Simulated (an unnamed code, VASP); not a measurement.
# Cross-check of ZrO2 (Cubic zirconia) between VASP and the unnamed code, part 2 of 3

One calculation is typed for both programs; each brings its own data sets. How far apart do they land? The cell is taken from a series of runs on this material, whose earlier steps may have relaxed, scaled, displaced or heated it; both programs get it as it stands.

VASP 6.6.1 and the unnamed code.

So far: The structure; the unnamed code: zone-centre phonons, LDA.

## Step 3: VASP: zone-centre phonons, LDA

Level of this step: LDA; plane waves and PAW (O, Zr_sv) (VASP).

The same cell, functional (in two slightly different forms) and mesh now go to VASP, with its own data sets.

Lines of VASP's logs that name or quote its potential files are left out.

Input file INCAR:

```
SYSTEM = ZrO2
PREC = Accurate
ENCUT = 600
EDIFF = 1E-08
NELM = 120
ISMEAR = 0
SIGMA = 0.01
LREAL = .FALSE.
ALGO = Normal
GGA = CA
NBANDS = 18
LASPH = .TRUE.
LORBIT = 11
LWAVE = .FALSE.
LCHARG = .FALSE.
ISIF = 2
IBRION = 8
LEPSILON = .TRUE.
GGA_COMPAT = .FALSE.
EFERMI = MIDGAP
KPAR = 2
```

Input file POSCAR:

```
ZrO2
1.0
    0.0000000000      2.5050707998      2.5635016087
    2.5050707998      0.0000000000      2.5635016087
    2.5050707998      2.5050707998      0.0000000000
O Zr
2 1
Direct
    0.2500000000      0.2500000000      0.2500000000
    0.7500000000      0.7500000000      0.7500000000
    0.0000000000      0.0000000000      0.0000000000
```

Input file KPOINTS:

```
Automatic mesh
0
Gamma
8 8 8
0 0 0
```

Potentials, in the order of the species: O and Zr_sv (LDA family, release 64).

Launch:

```sh
$ mpirun -np 2 vasp_std
```

Log:

```text
[banner, memory and clock lines left out]
running    2 mpi-ranks, on    1 nodes
 distrk:  each k-point on    1 cores,    2 groups
 distr:  one band on    1 cores,    1 groups

 POSCAR found type information on POSCAR O Zr
 POSCAR found :  2 types and       3 ions
 LDA part: xc-table for (Slater(with rela. corr.)+CA(PZ))
 , standard interpolation
 POSCAR, INCAR and KPOINTS ok, starting setup
 FFT: planning ... GRIDC
 FFT: planning ... GRID_SOFT
 FFT: planning ... GRID
 WAVECAR not read
 entering main loop
       N       E                     dE             d eps       ncg     rms          rms(c)
DAV:   1     0.200333276788E+03    0.20033E+03   -0.15544E+04  2124   0.153E+03
DAV:   2    -0.274122287946E+02   -0.22775E+03   -0.22164E+03  2632   0.379E+02
DAV:   3    -0.371588951660E+02   -0.97467E+01   -0.97011E+01  2842   0.756E+01
DAV:   4    -0.375028472822E+02   -0.34395E+00   -0.34368E+00  2948   0.108E+01
DAV:   5    -0.375083216802E+02   -0.54744E-02   -0.54742E-02  2680   0.142E+00    0.258E+01
DAV:   6    -0.315247336599E+02    0.59836E+01   -0.24931E+01  2208   0.411E+01    0.945E+00
DAV:   7    -0.314220851109E+02    0.10265E+00   -0.13478E+00  2890   0.853E+00    0.737E+00
DAV:   8    -0.313583019700E+02    0.63783E-01   -0.23835E-01  2178   0.455E+00    0.102E+00
DAV:   9    -0.313544193532E+02    0.38826E-02   -0.27434E-02  2504   0.126E+00    0.477E-01
DAV:  10    -0.313544431710E+02   -0.23818E-04   -0.40152E-03  2256   0.641E-01    0.225E-01
DAV:  11    -0.313543891031E+02    0.54068E-04   -0.94854E-04  2152   0.300E-01    0.972E-02
DAV:  12    -0.313543501000E+02    0.39003E-04   -0.14876E-04  2222   0.108E-01    0.667E-03
DAV:  13    -0.313543501086E+02   -0.85934E-08   -0.29713E-06  2550   0.165E-02    0.426E-03
DAV:  14    -0.313543500170E+02    0.91598E-07   -0.40138E-07  2704   0.473E-03    0.444E-03
DAV:  15    -0.313543499943E+02    0.22700E-07   -0.63565E-08  2348   0.251E-03    0.534E-04
DAV:  16    -0.313543499934E+02    0.86675E-09   -0.49814E-09  1092   0.583E-04
   1 F= -.31354350E+02 E0= -.31354350E+02  d E =0.000000E+00
 Linear response reoptimize wavefunctions to high precision
DAV:   1    -0.313543499933E+02    0.13415E-09   -0.36292E-09  2274   0.388E-04
DAV:   2    -0.313543499933E+02   -0.40927E-10   -0.10154E-10  1074   0.628E-05
 Linear response G [H, r] |phi>, progress :
  Direction:   1
       N       E                     dE             d eps       ncg     rms
RMM:   1    -0.899829702777E+02   -0.89983E+02    0.71679E+02  4691   0.160E+02
RMM:   2    -0.915002925720E+02   -0.15173E+01   -0.18548E+01  3799   0.291E+01
RMM:   3    -0.931282491898E+02   -0.16280E+01   -0.10660E+01  4710   0.986E+00
RMM:   4    -0.933273638132E+02   -0.19911E+00   -0.15149E+00  4954   0.395E+00
RMM:   5    -0.933728371714E+02   -0.45473E-01   -0.28229E-01  4995   0.149E+00
RMM:   6    -0.933801452797E+02   -0.73081E-02   -0.50421E-02  5000   0.613E-01
RMM:   7    -0.933815394163E+02   -0.13941E-02   -0.58953E-02  4838   0.250E-01
RMM:   8    -0.933815834855E+02   -0.44069E-04    0.91497E-03  4837   0.120E-01
RMM:   9    -0.933817169258E+02   -0.13344E-03    0.17801E-02  4866   0.601E-02
RMM:  10    -0.933818030775E+02   -0.86152E-04    0.12121E-02  4831   0.320E-02
RMM:  11    -0.933817965093E+02    0.65682E-05    0.47160E-03  4801   0.172E-02
RMM:  12    -0.933818087145E+02   -0.12205E-04    0.31560E-03  4716   0.950E-03
RMM:  13    -0.933818099486E+02   -0.12341E-05    0.13866E-03  4535   0.539E-03
RMM:  14    -0.933818131589E+02   -0.32103E-05    0.75047E-04  4297   0.311E-03
[...]
RMM:  20    -0.933818171616E+02   -0.22165E-06   -0.22915E-05  2921   0.260E-04
RMM:  21    -0.933818172690E+02   -0.10738E-06   -0.94092E-06  2762   0.210E-04
RMM:  22    -0.933818172465E+02    0.22418E-07   -0.13243E-05  2661   0.182E-04
RMM:  23    -0.933818172745E+02   -0.27968E-07   -0.64405E-06  2589   0.165E-04
RMM:  24    -0.933818173419E+02   -0.67394E-07   -0.96673E-06  2501   0.156E-04
RMM:  25    -0.933818173710E+02   -0.29105E-07   -0.41068E-06  2432   0.149E-04
RMM:  26    -0.933818173380E+02    0.33007E-07   -0.36957E-06  2398   0.147E-04
RMM:  27    -0.933818172854E+02    0.52580E-07   -0.92115E-07  2359   0.144E-04
 Linear response G [H, r] |phi>, progress :
  Direction:   2
       N       E                     dE             d eps       ncg     rms
RMM:   1    -0.902817521227E+02   -0.90282E+02    0.69485E+02  4667   0.157E+02
RMM:   2    -0.900884745527E+02    0.19328E+00   -0.16744E+01  3758   0.279E+01
RMM:   3    -0.914626504435E+02   -0.13742E+01   -0.84141E+00  4643   0.915E+00
[...]
Linear response DOF=           4
 Linear response progress:
  Degree of freedom:   1/  4
       N       E                     dE             d eps       ncg     rms          rms(c)
RMM:   1    -0.371393856090E+00   -0.37139E+00    0.16693E-01 12284   0.354E+00
RMM:   2    -0.358131434889E+00    0.13262E-01   -0.11124E-02  9977   0.687E-01    0.208E-01
RMM:   3    -0.359559486275E+00   -0.14281E-02   -0.22878E-03 10908   0.254E-01    0.111E-01
RMM:   4    -0.361378326282E+00   -0.18188E-02   -0.84930E-04 10684   0.173E-01    0.227E-02
RMM:   5    -0.361494041064E+00   -0.11571E-03   -0.32876E-04 12730   0.625E-02    0.644E-03
RMM:   6    -0.361525615252E+00   -0.31574E-04   -0.43515E-05 13277   0.231E-02    0.422E-03
[...]
RMM:   2    -0.358075144248E+00    0.12973E-01   -0.11161E-02  6300   0.690E-01    0.211E-01
RMM:   3    -0.359484910148E+00   -0.14098E-02   -0.24038E-03  6753   0.260E-01    0.113E-01
RMM:   4    -0.361314229969E+00   -0.18293E-02   -0.89517E-04  6624   0.178E-01    0.228E-02
RMM:   5    -0.361414126409E+00   -0.99896E-04   -0.32429E-04  7832   0.622E-02    0.669E-03
RMM:   6    -0.361447688795E+00   -0.33562E-04   -0.42090E-05  8086   0.225E-02    0.414E-03
RMM:   7    -0.361428837156E+00    0.18852E-04   -0.89922E-06  7804   0.104E-02    0.114E-03
RMM:   8    -0.361441220182E+00   -0.12383E-04   -0.55477E-06  8029   0.474E-03    0.630E-04
RMM:   9    -0.361446401672E+00   -0.51815E-05   -0.25083E-06  8300   0.232E-03    0.163E-04
RMM:  10    -0.361445926940E+00    0.47473E-06   -0.15806E-06  8465   0.110E-03    0.738E-05
RMM:  11    -0.361445325566E+00    0.60137E-06   -0.77982E-07  8552   0.555E-04    0.476E-05
RMM:  12    -0.361445520984E+00   -0.19542E-06   -0.78690E-07  8381   0.279E-04    0.218E-05
RMM:  13    -0.361445640887E+00   -0.11990E-06   -0.15496E-07  8666   0.148E-04    0.905E-06
RMM:  14    -0.361445646659E+00   -0.57721E-08   -0.19962E-07  8577   0.775E-05    0.559E-06
RMM:  15    -0.361445664612E+00   -0.17953E-07   -0.52307E-08  8429   0.419E-05    0.269E-06
RMM:  16    -0.361445676565E+00   -0.11953E-07   -0.66930E-08  8191   0.236E-05    0.487E-07
RMM:  17    -0.361445678461E+00   -0.18959E-08   -0.14513E-08  7770   0.131E-05    0.653E-07
 first order change of Fermi-energy   0.69845E-04
 force on displaced ion       1 direction 3 :   0.000   0.000 -10.142
 Born effective charge ion    1 direction 3 :   0.000   0.000  -2.922
 Linear response progress:
  Degree of freedom:   3/  4
       N       E                     dE             d eps       ncg     rms          rms(c)
RMM:   1    -0.710194337966E+00   -0.71019E+00    0.18215E+00  4246   0.121E+01
RMM:   2    -0.666986462517E+00    0.43208E-01   -0.98554E-02  5304   0.220E+00    0.203E-01
RMM:   3    -0.668819411910E+00   -0.18329E-02   -0.30262E-02  6179   0.643E-01    0.763E-02
RMM:   4    -0.670487581996E+00   -0.16682E-02   -0.90366E-03  7907   0.273E-01    0.448E-02
RMM:   5    -0.670801273802E+00   -0.31369E-03   -0.63262E-04  7812   0.962E-02    0.142E-02
RMM:   6    -0.670782672439E+00    0.18601E-04   -0.13556E-04  8105   0.426E-02    0.282E-03
RMM:   7    -0.670765705510E+00    0.16967E-04   -0.26275E-05  8216   0.190E-02    0.158E-03
RMM:   8    -0.670765130340E+00    0.57517E-06   -0.18514E-05  8219   0.936E-03    0.134E-03
RMM:   9    -0.670765756854E+00   -0.62651E-06   -0.11697E-05  8006   0.538E-03    0.396E-04
RMM:  10    -0.670766583072E+00   -0.82622E-06   -0.77005E-06  8398   0.312E-03    0.766E-05
RMM:  11    -0.670766231017E+00    0.35206E-06   -0.56708E-06  8735   0.195E-03    0.141E-04
RMM:  12    -0.670766536855E+00   -0.30584E-06   -0.43013E-06  8677   0.125E-03    0.144E-04
RMM:  13    -0.670765582706E+00    0.95415E-06   -0.33458E-06  8241   0.884E-04    0.171E-04
RMM:  14    -0.670766934789E+00   -0.13521E-05   -0.24299E-06  7962   0.689E-04    0.868E-05
[...]
RMM:  20    -0.670771360662E+00    0.14795E-06   -0.47620E-07  7611   0.128E-04    0.532E-06
RMM:  21    -0.670771108512E+00    0.25215E-06   -0.32344E-07  7681   0.104E-04    0.730E-06
RMM:  22    -0.670771181760E+00   -0.73248E-07   -0.29535E-07  8080   0.785E-05    0.719E-06
RMM:  23    -0.670771170733E+00    0.11027E-07   -0.17846E-07  7174   0.609E-05    0.971E-06
RMM:  24    -0.670771183103E+00   -0.12370E-07   -0.16704E-07  6106   0.482E-05    0.112E-05
RMM:  25    -0.670771193313E+00   -0.10210E-07   -0.10395E-07  5813   0.388E-05    0.122E-05
RMM:  26    -0.670771212001E+00   -0.18689E-07   -0.10576E-07  6191   0.315E-05    0.127E-05
RMM:  27    -0.670771212166E+00   -0.16493E-09   -0.55407E-08  4879   0.252E-05    0.136E-05
 first order change of Fermi-energy   0.67359E-04
 force on displaced ion       3 direction 1 :  -5.607   0.000   0.000
 Born effective charge ion    3 direction 1 :   5.690   0.000   0.000
 Linear response progress:
  Degree of freedom:   4/  4
       N       E                     dE             d eps       ncg     rms          rms(c)
RMM:   1    -0.708676649646E+00   -0.70868E+00    0.18755E+00  2685   0.121E+01
RMM:   2    -0.665864988774E+00    0.42812E-01   -0.95048E-02  3273   0.214E+00    0.204E-01
RMM:   3    -0.667694063789E+00   -0.18291E-02   -0.30890E-02  3718   0.633E-01    0.764E-02
RMM:   4    -0.669379037388E+00   -0.16850E-02   -0.92518E-03  4737   0.269E-01    0.451E-02
RMM:   5    -0.669695118809E+00   -0.31608E-03   -0.65448E-04  4680   0.939E-02    0.141E-02
RMM:   6    -0.669666933969E+00    0.28185E-04   -0.12288E-04  4829   0.402E-02    0.245E-03
RMM:   7    -0.669649125620E+00    0.17808E-04   -0.25245E-05  4953   0.176E-02    0.161E-03
RMM:   8    -0.669648404912E+00    0.72071E-06   -0.10296E-05  4875   0.869E-03    0.111E-03
RMM:   9    -0.669649638013E+00   -0.12331E-05   -0.30549E-06  4797   0.482E-03    0.302E-04
RMM:  10    -0.669649895239E+00   -0.25723E-06   -0.24923E-06  5074   0.270E-03    0.681E-05
RMM:  11    -0.669649852493E+00    0.42746E-07   -0.18169E-06  5188   0.169E-03    0.116E-04
RMM:  12    -0.669650037918E+00   -0.18543E-06   -0.47494E-07  5158   0.106E-03    0.106E-04
RMM:  13    -0.669649566033E+00    0.47189E-06   -0.84917E-07  4826   0.752E-04    0.883E-05
RMM:  14    -0.669649713064E+00   -0.14703E-06   -0.39175E-07  5147   0.515E-04    0.966E-05
[...]
RMM:  24    -0.669654336587E+00   -0.21990E-06   -0.27881E-08  4600   0.437E-05    0.408E-06
RMM:  25    -0.669654245462E+00    0.91125E-07   -0.21878E-08  4274   0.321E-05    0.102E-06
RMM:  26    -0.669654260174E+00   -0.14712E-07   -0.17054E-08  4106   0.239E-05    0.551E-07
RMM:  27    -0.669654282873E+00   -0.22699E-07   -0.14775E-08  3864   0.191E-05    0.679E-07
RMM:  28    -0.669654315612E+00   -0.32739E-07   -0.11557E-08  3864   0.158E-05    0.705E-07
RMM:  29    -0.669654336386E+00   -0.20774E-07   -0.88191E-09  3433   0.128E-05    0.718E-07
RMM:  30    -0.669654324157E+00    0.12229E-07   -0.71971E-09  2822   0.103E-05    0.242E-07
RMM:  31    -0.669654327732E+00   -0.35747E-08   -0.51647E-09  2551   0.848E-06    0.277E-07
 first order change of Fermi-energy  -0.22040E-04
 force on displaced ion       3 direction 3 :   0.000   0.000  -5.531
 Born effective charge ion    3 direction 3 :   0.000   0.000   5.844
 Born effective charges drift removed
 Linear response finished
```

[end of part 2 of 3]

[Lines on the potential files, build, host, timing and source positions are cut from VASP's logs without a mark.]

[Logs are printed without paths, hosts, clocks, repeated set-up lines and the standing remarks that a program may print on its own settings, such as how far it seeks lower states.]

[Hosts, paths, dates, database ids (printed as entryN), source tags and the programs' standing remarks are cut or masked in the printed files.]

[VASP runs that did not converge can be left out without a line of their own.]
